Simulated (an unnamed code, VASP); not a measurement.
## Cross-check of TaSe2 between VASP and the unnamed code

One calculation is typed for both programs; each brings its own data sets and cutoff. How far apart do they land?

Main program and level: unnamed code; plane waves, with VASP 6.6.1 beside it; single point at PBEsol.

## Step 1: The starting structure

It takes space group P-3m1 (No. 164, trigonal). Conventional cell: a = 3.510 Å, b = 3.510 Å, c = 6.600 Å, α = 90.00°, β = 90.00°, γ = 120.00°. Nearest to Ta lie 6 Se at 2.60 Å. Se has 3 Ta at 2.60 Å nearest. Farther neighbours and most contacts between anions are not listed.

Coordinates:

```cif
data_structure
_symmetry_space_group_name_H-M 'P-3m1'
_symmetry_Int_Tables_number 164
_cell_length_a 3.5098
_cell_length_b 3.5098
_cell_length_c 6.5996
_cell_angle_alpha 90.000
_cell_angle_beta 90.000
_cell_angle_gamma 120.000
_cell_volume 70.41
loop_
_atom_site_label
_atom_site_type_symbol
_atom_site_symmetry_multiplicity
_atom_site_Wyckoff_symbol
_atom_site_fract_x
_atom_site_fract_y
_atom_site_fract_z
_atom_site_occupancy
Ta1 Ta 1 a 0.00000 0.00000 0.00000 1
Se1 Se 2 d 0.33333 0.66667 0.24661 1
```

## Step 2: VASP: single point, PBEsol

With cell and atoms fixed, the geometry can't cause a difference; cores, projectors, grids and the points listed under the comparison can.

Lines of VASP's logs that name or quote its potential files are left out.

Input file INCAR:

```
SYSTEM = TaSe2
PREC = Accurate
ENCUT = 400
EDIFF = 1E-05
NELM = 100
ISMEAR = 0
SIGMA = 0.05
LREAL = .FALSE.
ALGO = Normal
GGA = PS
NBANDS = 17
LASPH = .TRUE.
LORBIT = 11
LWAVE = .FALSE.
LCHARG = .FALSE.
KPAR = 4
```

Input file POSCAR:

```
TaSe2
1.0
    3.5098476785      0.0000000000      0.0000000000
   -1.7549238393      3.0396172530      0.0000000000
    0.0000000000      0.0000000000      6.5995988500
Ta Se
1 2
Direct
    0.0000000000      0.0000000000      0.0000000000
    0.3333333333      0.6666666667      0.2466072700
    0.6666666667      0.3333333333      0.7533927300
```

Input file KPOINTS:

```
Automatic mesh
0
Gamma
8 8 4
0 0 0
```

Potentials, in the order of the species: Ta_pv and Se (PBE family, release 64).

Command:

```
$ mpirun -np 4 vasp_std
```

Numbers of over 12 decimals in the logs are rounded to 6 here.

Output:

```text
[banner, memory and clock lines left out]
running    4 mpi-ranks, on    1 nodes
 distrk:  each k-point on    1 cores,    4 groups
 distr:  one band on    1 cores,    1 groups

 POSCAR found type information on POSCAR TaSe
 POSCAR found :  2 types and       3 ions
|                                                                             |
|               ----> ADVICE to this user running VASP <----                  |
|                                                                             |
|     You enforced a specific xc type in the INCAR file but a different       |
|     [... a line on the potential file left out ...]
|     I HOPE YOU KNOW WHAT YOU ARE DOING!                                     |
|                                                                             |

 LDA part: xc-table for (Slater+PW92), standard interpolation
 POSCAR, INCAR and KPOINTS ok, starting setup
 FFT: planning ... GRIDC
 FFT: planning ... GRID_SOFT
 FFT: planning ... GRID
 WAVECAR not read
 entering main loop
       N       E                     dE             d eps       ncg     rms          rms(c)
DAV:   1     0.120138380192E+03    0.12014E+03   -0.98478E+03  1230   0.964E+02
DAV:   2    -0.186986040181E+02   -0.13884E+03   -0.13639E+03  1562   0.251E+02
DAV:   3    -0.237988887331E+02   -0.51003E+01   -0.50490E+01  1511   0.471E+01
DAV:   4    -0.238503317936E+02   -0.51443E-01   -0.51383E-01  1574   0.481E+00
DAV:   5    -0.238508137806E+02   -0.48199E-03   -0.48172E-03  1548   0.460E-01    0.149E+01
DAV:   6    -0.227707933430E+02    0.10800E+01   -0.55531E+00  1358   0.136E+01    0.674E+00
DAV:   7    -0.226461063822E+02    0.12469E+00   -0.85840E-01  1323   0.465E+00    0.349E+00
DAV:   8    -0.226137746367E+02    0.32332E-01   -0.16541E-01  1522   0.258E+00    0.378E-01
DAV:   9    -0.226127970910E+02    0.97755E-03   -0.64341E-03  1449   0.614E-01    0.171E-01
DAV:  10    -0.226128383191E+02   -0.41228E-04   -0.89206E-04  1528   0.190E-01    0.601E-02
DAV:  11    -0.226128551521E+02   -0.16833E-04   -0.89704E-05  1386   0.527E-02    0.303E-02
DAV:  12    -0.226128729417E+02   -0.17790E-04   -0.18224E-05  1349   0.292E-02    0.675E-03
DAV:  13    -0.226128729524E+02   -0.10712E-07   -0.35116E-06   703   0.135E-02
   1 F= -.22612873E+02 E0= -.22610252E+02  d E =-.524203E-02
```

OUTCAR, selected parts (step 2):

```text
ion  position               nearest neighbor table
   1  0.000  0.000  0.000-   2 2.60   3 2.60   3 2.60   2 2.60   3 2.60   2 2.60
   2  0.333  0.667  0.247-   1 2.60   1 2.60   1 2.60
   3  0.667  0.333  0.753-   1 2.60   1 2.60   1 2.60

  LATTYP: Found a hexagonal cell.
 ALAT       =     3.5098476785
 C/A-ratio  =     1.8803091913

 Subroutine GETGRP returns: Found 12 space group operations
 (whereof 12 operations were pure point group operations)

The static configuration has the point symmetry D_3d.

 Found     35 irreducible k-points:

   k-points           NKPTS =     35   k-points in BZ     NKDIM =     35   number of bands    NBANDS=     17

   dimension x,y,z NGX =    24 NGY =   24 NGZ =   48
   dimension x,y,z NGXF=    48 NGYF=   48 NGZF=   96

   ENCUT  =  400.0 eV  29.40 Ry    5.42 a.u.   5.72  5.72 10.76*2*pi/ulx,y,z

   NELECT =      23.0000    total number of electrons

 k-points in reciprocal lattice and weights: Automatic mesh
   0.00000000  0.00000000  0.00000000       0.004
   0.12500000  0.00000000  0.00000000       0.023
   0.25000000  0.00000000  0.00000000       0.023
   0.37500000  0.00000000  0.00000000       0.023
   0.50000000  0.00000000  0.00000000       0.012
   0.12500000  0.12500000  0.00000000       0.023
   0.25000000  0.12500000  0.00000000       0.047
   0.37500000  0.12500000  0.00000000       0.047
   0.25000000  0.25000000  0.00000000       0.023
[...]
0.25000000  0.25000000  0.50000000       0.023
   0.37500000  0.25000000  0.50000000       0.023

 average (electrostatic) potential at core
       1 -39.4768       2 -54.3685       3 -54.3685

 E-fermi :   3.9884

 k-point     1 :       0.0000    0.0000    0.0000
  band No.  band energies     occupation
    ...
      8       0.7284      2.00000
      9       2.6695      2.00000
     10       3.8515      1.99989
     11       3.8515      1.99989
     12       3.8837      1.99696
     13       4.0865      0.00553
     14       4.0865      0.00553
     15       7.8451      0.00000
     16       7.8451      0.00000
     17       8.0768      0.00000

 k-point     2 :       0.1250    0.0000    0.0000
  band No.  band energies     occupation
    ...
      8       0.8197      2.00000
      9       2.1515      2.00000
     10       2.8436      2.00000
     11       2.9827      2.00000
     12       3.8386      1.99998
     13       4.6521      0.00000
     14       4.9267      0.00000
     15       7.3003      0.00000
     16       7.8021      0.00000
     17       9.1401      0.00000

 k-point     3 :       0.2500    0.0000    0.0000
  band No.  band energies     occupation
    ...
      8       0.1429      2.00000
      9       0.9110      2.00000
     10       2.3540      2.00000
     11       2.3795      2.00000
     12       3.4548      2.00000
     13       5.2102      0.00000
     14       5.4835      0.00000
     15       7.6727      0.00000
     16       7.9998      0.00000
     17      10.2755      0.00000

  Total       -1.4641860     -1.4641860     -0.3034655      0.0000000      0.0000000     -0.0000000
  in kB      -33.3182454    -33.3182454     -6.9055004      0.0000000      0.0000000     -0.0000000
  external PRESSURE =     -24.5139971 kB  Pullay stress =       0.0000000 kB

  energy-cutoff  :      400.00
  volume of cell :       70.41
      direct lattice vectors                 reciprocal lattice vectors
     3.509847678  0.000000000  0.000000000     0.284912649  0.164494395  0.000000000
    -1.754923839  3.039617253  0.000000000     0.000000000  0.328988789  0.000000000
     0.000000000  0.000000000  6.599598850     0.000000000  0.000000000  0.151524361

 POSITION                                       TOTAL-FORCE (eV/Angst)
 -----------------------------------------------------------------------------------
      0.00000      0.00000      0.00000         0.000000      0.000000     -0.000000
     -0.00000      2.02641      1.62751         0.000000     -0.000000      0.084798
      1.75492      1.01321      4.97209        -0.000000      0.000000     -0.084798
 -----------------------------------------------------------------------------------
    total drift:                                0.000000      0.000000      0.000000

  FREE ENERGIE OF THE ION-ELECTRON SYSTEM (eV)
  ---------------------------------------------------
  free  energy   TOTEN  =       -22.6128729524 eV

  energy  without entropy=      -22.6076309259  energy(sigma->0) =      -22.61025194

 total charge
# of ion       s       p       d       tot
------------------------------------------
    1        0.297   6.178   2.267   8.741
    2        1.471   2.352   0.054   3.878
    3        1.471   2.352   0.054   3.878
--------------------------------------------------
tot          3.239  10.883   2.375  16.497

[... 3 further parts left out ...]
```

The run ends at a pressure of -2.45 GPa, with forces up to 0.085 eV/Å.

## Step 3: unnamed code: single point, PBEsol

The unnamed code runs on its default PAW (the set named soft_2) files.

The same cell, functional, mesh and smearing now go to the unnamed code, which takes its cutoff from its data sets.

Input file input.yaml:

```yaml
crystal:
  lattice:
    - [3.5098476785, 0.0, 0.0]
    - [-1.7549238393, 3.039617253, 0.0]
    - [0.0, 0.0, 6.59959885]
  atoms:
    - { symbol: Ta, position: [0.0, 0.0, 0.0] }
    - { symbol: Se, position: [0.3333333333, 0.6666666667, 0.24660727] }
    - { symbol: Se, position: [0.6666666667, 0.3333333333, 0.75339273] }
hamiltonian:
  xc: pbesol
  pseudopotentials: { kind: paw }
kpoints:
  mp_grid: { grid: [8, 8, 4] }
scf:
  occupations: { method: gaussian, width: 0.05 }
  n_extra_bands: 4
output:
  forces: true
  stress: true
  eigenvalues: true
```

Command:

```
$ dft run input.yaml --threads 2 --pin off --max-ram 4608MiB --backend cpu --events-out ev --progress --plain --runs-dir out
```

Output:

```text
scf.n_extra_bands = 4 over 23 filled bands (N_el = 45.0): the run solves 27 bands
Engine: dft, aarch64-unknown-linux-gnu
Pseudopotentials: kind: paw
Pseudopotential: Ta, paw, valence charge 13, recommended cutoff 420 eV (normal), Ta.paw
Pseudopotential: Se, paw, valence charge 16, recommended cutoff 420 eV (normal), Se.paw
Functional definition: PBEsol
  exchange = pbesol_x
  correlation = pbesol_c
Crystal: 3 atoms, lattice volume = 70.408 Å³
Basis set: ecut = 420 eV, 1349 PW (Γ), exchange–correlation on 48×48×90 points (8 copies of the dense FFT grid, shifted against one another)
Bands: 27, of which v1, the nominal top of the filled ones, is band 23 counted from 1 (22 counted from 0)
Symmetry: 12 space group operations
Space group: P-3m1 (ITA 164), of the structure as read, at distance tolerance 4.1e-5 Å
k-points: 35 of 256
Non-local potential: Ta, projectors of the file, l = 0: 3, l = 1: 2, l = 2: 2, l = 3: 1
Non-local potential: Se, projectors of the file, l = 0: 2, l = 1: 2, l = 2: 3, l = 3: 1
PAW form: soft (Blöchl's): semilocal exchange-correlation on the pseudo side does not see the compensation charge
PAW frozen core: Ta, regenerated for the run's functional, and the local potential with it (the file was generated under x = pbe(κ = 0.804, μ = 0.219515), c = pbe(β = 0.066725))
PAW frozen core: Se, regenerated for the run's functional, and the local potential with it (the file was generated under x = pbe(κ = 0.804, μ = 0.219515), c = pbe(β = 0.066725))
PAW one-centre angular grid: Ta, 590 points (default); XC on 64 Gauss nodes
PAW one-centre angular grid: Se, 590 points (default); XC on 64 Gauss nodes
Initial density: superposition of atomic densities (neutral atoms: chi_scale 0, normalization atom), corrected by the library's trained network
Initial wavefunctions: pseudopotential atomic-orbital guess
Functional: x = pbesol(κ = 0.804, μ = 0.123457), c = pbesol(β = 0.046)
SCF iter   1: F=—  HF=-20657.289837 eV  |F-HF|=—  |Δ(HF+E_count)|=         —  Δρ=3.05e-3  dr2=7.59e-3  ethr=1.77e-3  ⟨swp⟩=5.7  Hψ=3904  notcnv=0
preconditioner: auto → LDOS  [metal: Δε(μ)=0.033 eV  Ē_g=8.200 eV  σ=0.050 eV  W_gap=0.36  n_scr=22 (ndim 8)  ℏωp=18.2 eV  f_vac=0.097  D(μ)=4.23/eV (n_scr^D=36)  β→1.0]
SCF iter   2: F=—  HF=-20657.289361 eV  |F-HF|=—  |Δ(HF+E_count)|=   4.76e-4  Δρ=9.97e-4  dr2=7.98e-4  ethr=1.69e-5  ⟨swp⟩=2.0  Hψ=2115  notcnv=0  defer=5
SCF iter   3: F=—  HF=-20657.289000 eV  |F-HF|=—  |Δ(HF+E_count)|=   3.61e-4  Δρ=6.16e-4  dr2=6.46e-4  ethr=1.77e-6  ⟨swp⟩=2.0  Hψ=1694  notcnv=0  defer=5
SCF iter   4: F=—  HF=-20657.288846 eV  |F-HF|=—  |Δ(HF+E_count)|=   1.54e-4  Δρ=3.46e-4  dr2=1.41e-4  ethr=1.44e-6  ⟨swp⟩=2.3  Hψ=1705  notcnv=0  defer=5
SCF iter   5: F=—  HF=-20657.288819 eV  |F-HF|=—  |Δ(HF+E_count)|=   2.65e-5  Δρ=1.15e-4  dr2=1.89e-5  ethr=3.13e-7  ⟨swp⟩=2.6  Hψ=1522  notcnv=0  defer=5
SCF iter   6: F=—  HF=-20657.288818 eV  |F-HF|=—  |Δ(HF+E_count)|=   1.42e-6  Δρ=2.68e-5  dr2=1.35e-6  ethr=4.20e-8  ⟨swp⟩=2.3  Hψ=1193  notcnv=0  defer=5
SCF iter   7: F=-20657.288818 eV  HF=-20657.288818 eV  |F-HF|=1.69e-8  |Δ(HF+E_count)|=   1.48e-7  Δρ=7.49e-6  dr2=2.54e-8  ethr=2.22e-10  ⟨swp⟩=4.3  Hψ=3906  notcnv=0
SCF 1 converged in 7 iterations: F = -20657.288818 eV  dr2 = 2.54e-8
  greatest PAW one-centre occupation: 1.000 electrons in one spin orbital (limit 2), on the Se atom at site 2 (counted from 0), in its partial waves of l = 2
SCF converged after 7 iterations
Free energy (F): -20657.288818 eV
Harris-Foulkes:  -20657.288818 eV  (|F-HF|=1.69e-8)
Internal energy: -20657.283600 eV  (E = F + TS)
E sigma→0 (E₀):  -20657.286209 eV
Entropy (-TS):   -0.005217 eV (-1.739 meV/atom)
Fermi energy:    10.608261 eV
--- Per-component energies (eV) ---
  E_band       = -926.258580
  E_kinetic    = 602.219833
  E_local      = -6005.650857  (includes V_loc(G=0)·N_el)
  E_nonlocal   = -1168.541882
  E_hartree    = 2862.491053
  E_xc         = -423.544968
  E_vxc        = -399.846123  (∫ρ·V_xc dr)
  E_paw        = -12007.999327  (= ΣΔE_a)
  E_vpaw       = 320.585845  (= ΣTr[D̂ρ^β])
  E_aug_tail   = -0.001011  (compensation charges beyond the density's cutoff)
  E_ewald      = -4518.486989
  E_core_change = 2.230547  (= ΣΔE_core)
  E_smearing   = -0.005217  (= −TS)
  E_closure    = 0.000000  (closes the sum)
  Σ components = -20657.288818   (vs F -20657.288818, Δ=0.00e0)
--- Forces (eV/Å), atoms counted from 1 ---
  atom   1  Ta     0.00000000    -0.00000000     0.00000000
  atom   2  Se     0.00000000     0.00000000     0.04697730
  atom   3  Se     0.00000000    -0.00000000    -0.04697730
  max |Σ_I F_I| component: 6.94e-18 eV/Å
--- Stress (GPa, compression-positive) ---
       -3.517685      -0.000000       0.000000
        0.000000      -3.517685       0.000000
        0.000000       0.000000      -0.927058
  P = ⅓ Tr σ = -2.6541 GPa (-26.541 kbar)
--- Band table (eV; the first three rows and the last of 35) ---
  k-point 0: bands = [... 19 lower, 9.2816, 10.4620, 10.4620, 10.5044, 10.7118, 10.7118, 14.4615, 14.4615]
  k-point 1: bands = [... 19 lower, 8.2531, 10.4154, 10.4154, 10.7068, 10.7068, 11.0299, 14.5730, 14.5730]
  k-point 2: bands = [... 19 lower, 7.3852, 10.3701, 10.3701, 10.7018, 10.7018, 11.2606, 14.6875, 14.6875]
  k-point 34: bands = [... 19 lower, 7.0131, 7.2194, 7.7031, 11.1245, 12.1450, 12.2576, 14.4141, 15.5596]
```

The job ended after 3.4 s (2 threads of Arm Neoverse N1, shared host; peak memory 0.36 GiB).

The run ends at a pressure of -2.65 GPa, with forces up to 0.047 eV/Å.

## Step 4: Comparison

Known differences besides the potentials themselves: the data sets hold 45 valence electrons in the unnamed code (default PAW (the set named soft_2) files) and 23 in VASP; the cutoff is 420 eV in the unnamed code and 400 eV in VASP; the unnamed code makes its cores anew for this functional, VASP keeps those of its PBE data sets. Total energies have different zeros and are not compared.

Both answers:

```tsv
quantity	unnamed code	VASP	difference
pressure (GPa)	-2.65	-2.45	-0.20
```

Forces (eV/Å; atoms numbered as in POSCAR):

```tsv
atom	unnamed code x, y, z	VASP x, y, z
Ta1	0.000, 0.000, 0.000	0.000, 0.000, 0.000
Se2	0.000, 0.000, 0.047	0.000, 0.000, 0.085
Se3	0.000, 0.000, -0.047	0.000, 0.000, -0.085
```

The forces differ by 18 meV/Å r.m.s., which is 44.6 % of the r.m.s. force of 0.04 eV/Å (both taken over all components).

## Step 5: Other set-ups

Further runs change the set-up of one program: the unnamed code's method, potentials or start, or VASP's data sets, cutoff or form of LDA. The table gives the unnamed code less VASP for each quantity, since a change that brings one quantity closer may part another.

```tsv
run	r.m.s. force difference (meV/Å)	pressure (GPa)
as above	18	-0.20
cores kept as stored	16	-0.18
The unnamed code's all-electron LAPW method	15	-0.16
The unnamed code's larger PAW set (cutoff 640 eV)	14	-0.14
norm-conserving potentials (cutoff 1170 eV)	15	-0.12
```

Wall times of the further runs, in the table's order: the unnamed code 3.2 s, the unnamed code 38 s, the unnamed code 12 s and the unnamed code 12 s, on 2 threads of Arm Neoverse N1, shared host.

## Step 6: Summary of results

| Property | Result |
| --- | --- |
| r.m.s. force difference (single point, PBEsol) | 18 meV/Å |

**Reading.** The r.m.s. force difference is 18 meV/Å (single point, PBEsol), beyond the 12 meV/Å picked in this series as the mark of a large difference. Single point, PBEsol, the unnamed code's larger PAW set (cutoff 640 eV): the difference in pressure goes from -0.20 to -0.14 GPa. Single point, PBEsol, norm-conserving potentials (cutoff 1170 eV): the difference in pressure goes from -0.20 to -0.12 GPa. How closely two codes agree says nothing of how well the functional describes the real material.

[Lines on the potential files, build, host, timing and source positions are cut from VASP's logs without a mark.]

[Logs are printed without paths, hosts, clocks, repeated set-up lines and the standing remarks that a program may print on its own settings, such as how far it seeks lower states.]

[Hosts, paths, dates, database ids (printed as entryN), source tags and the programs' standing remarks are cut or masked in the printed files.]
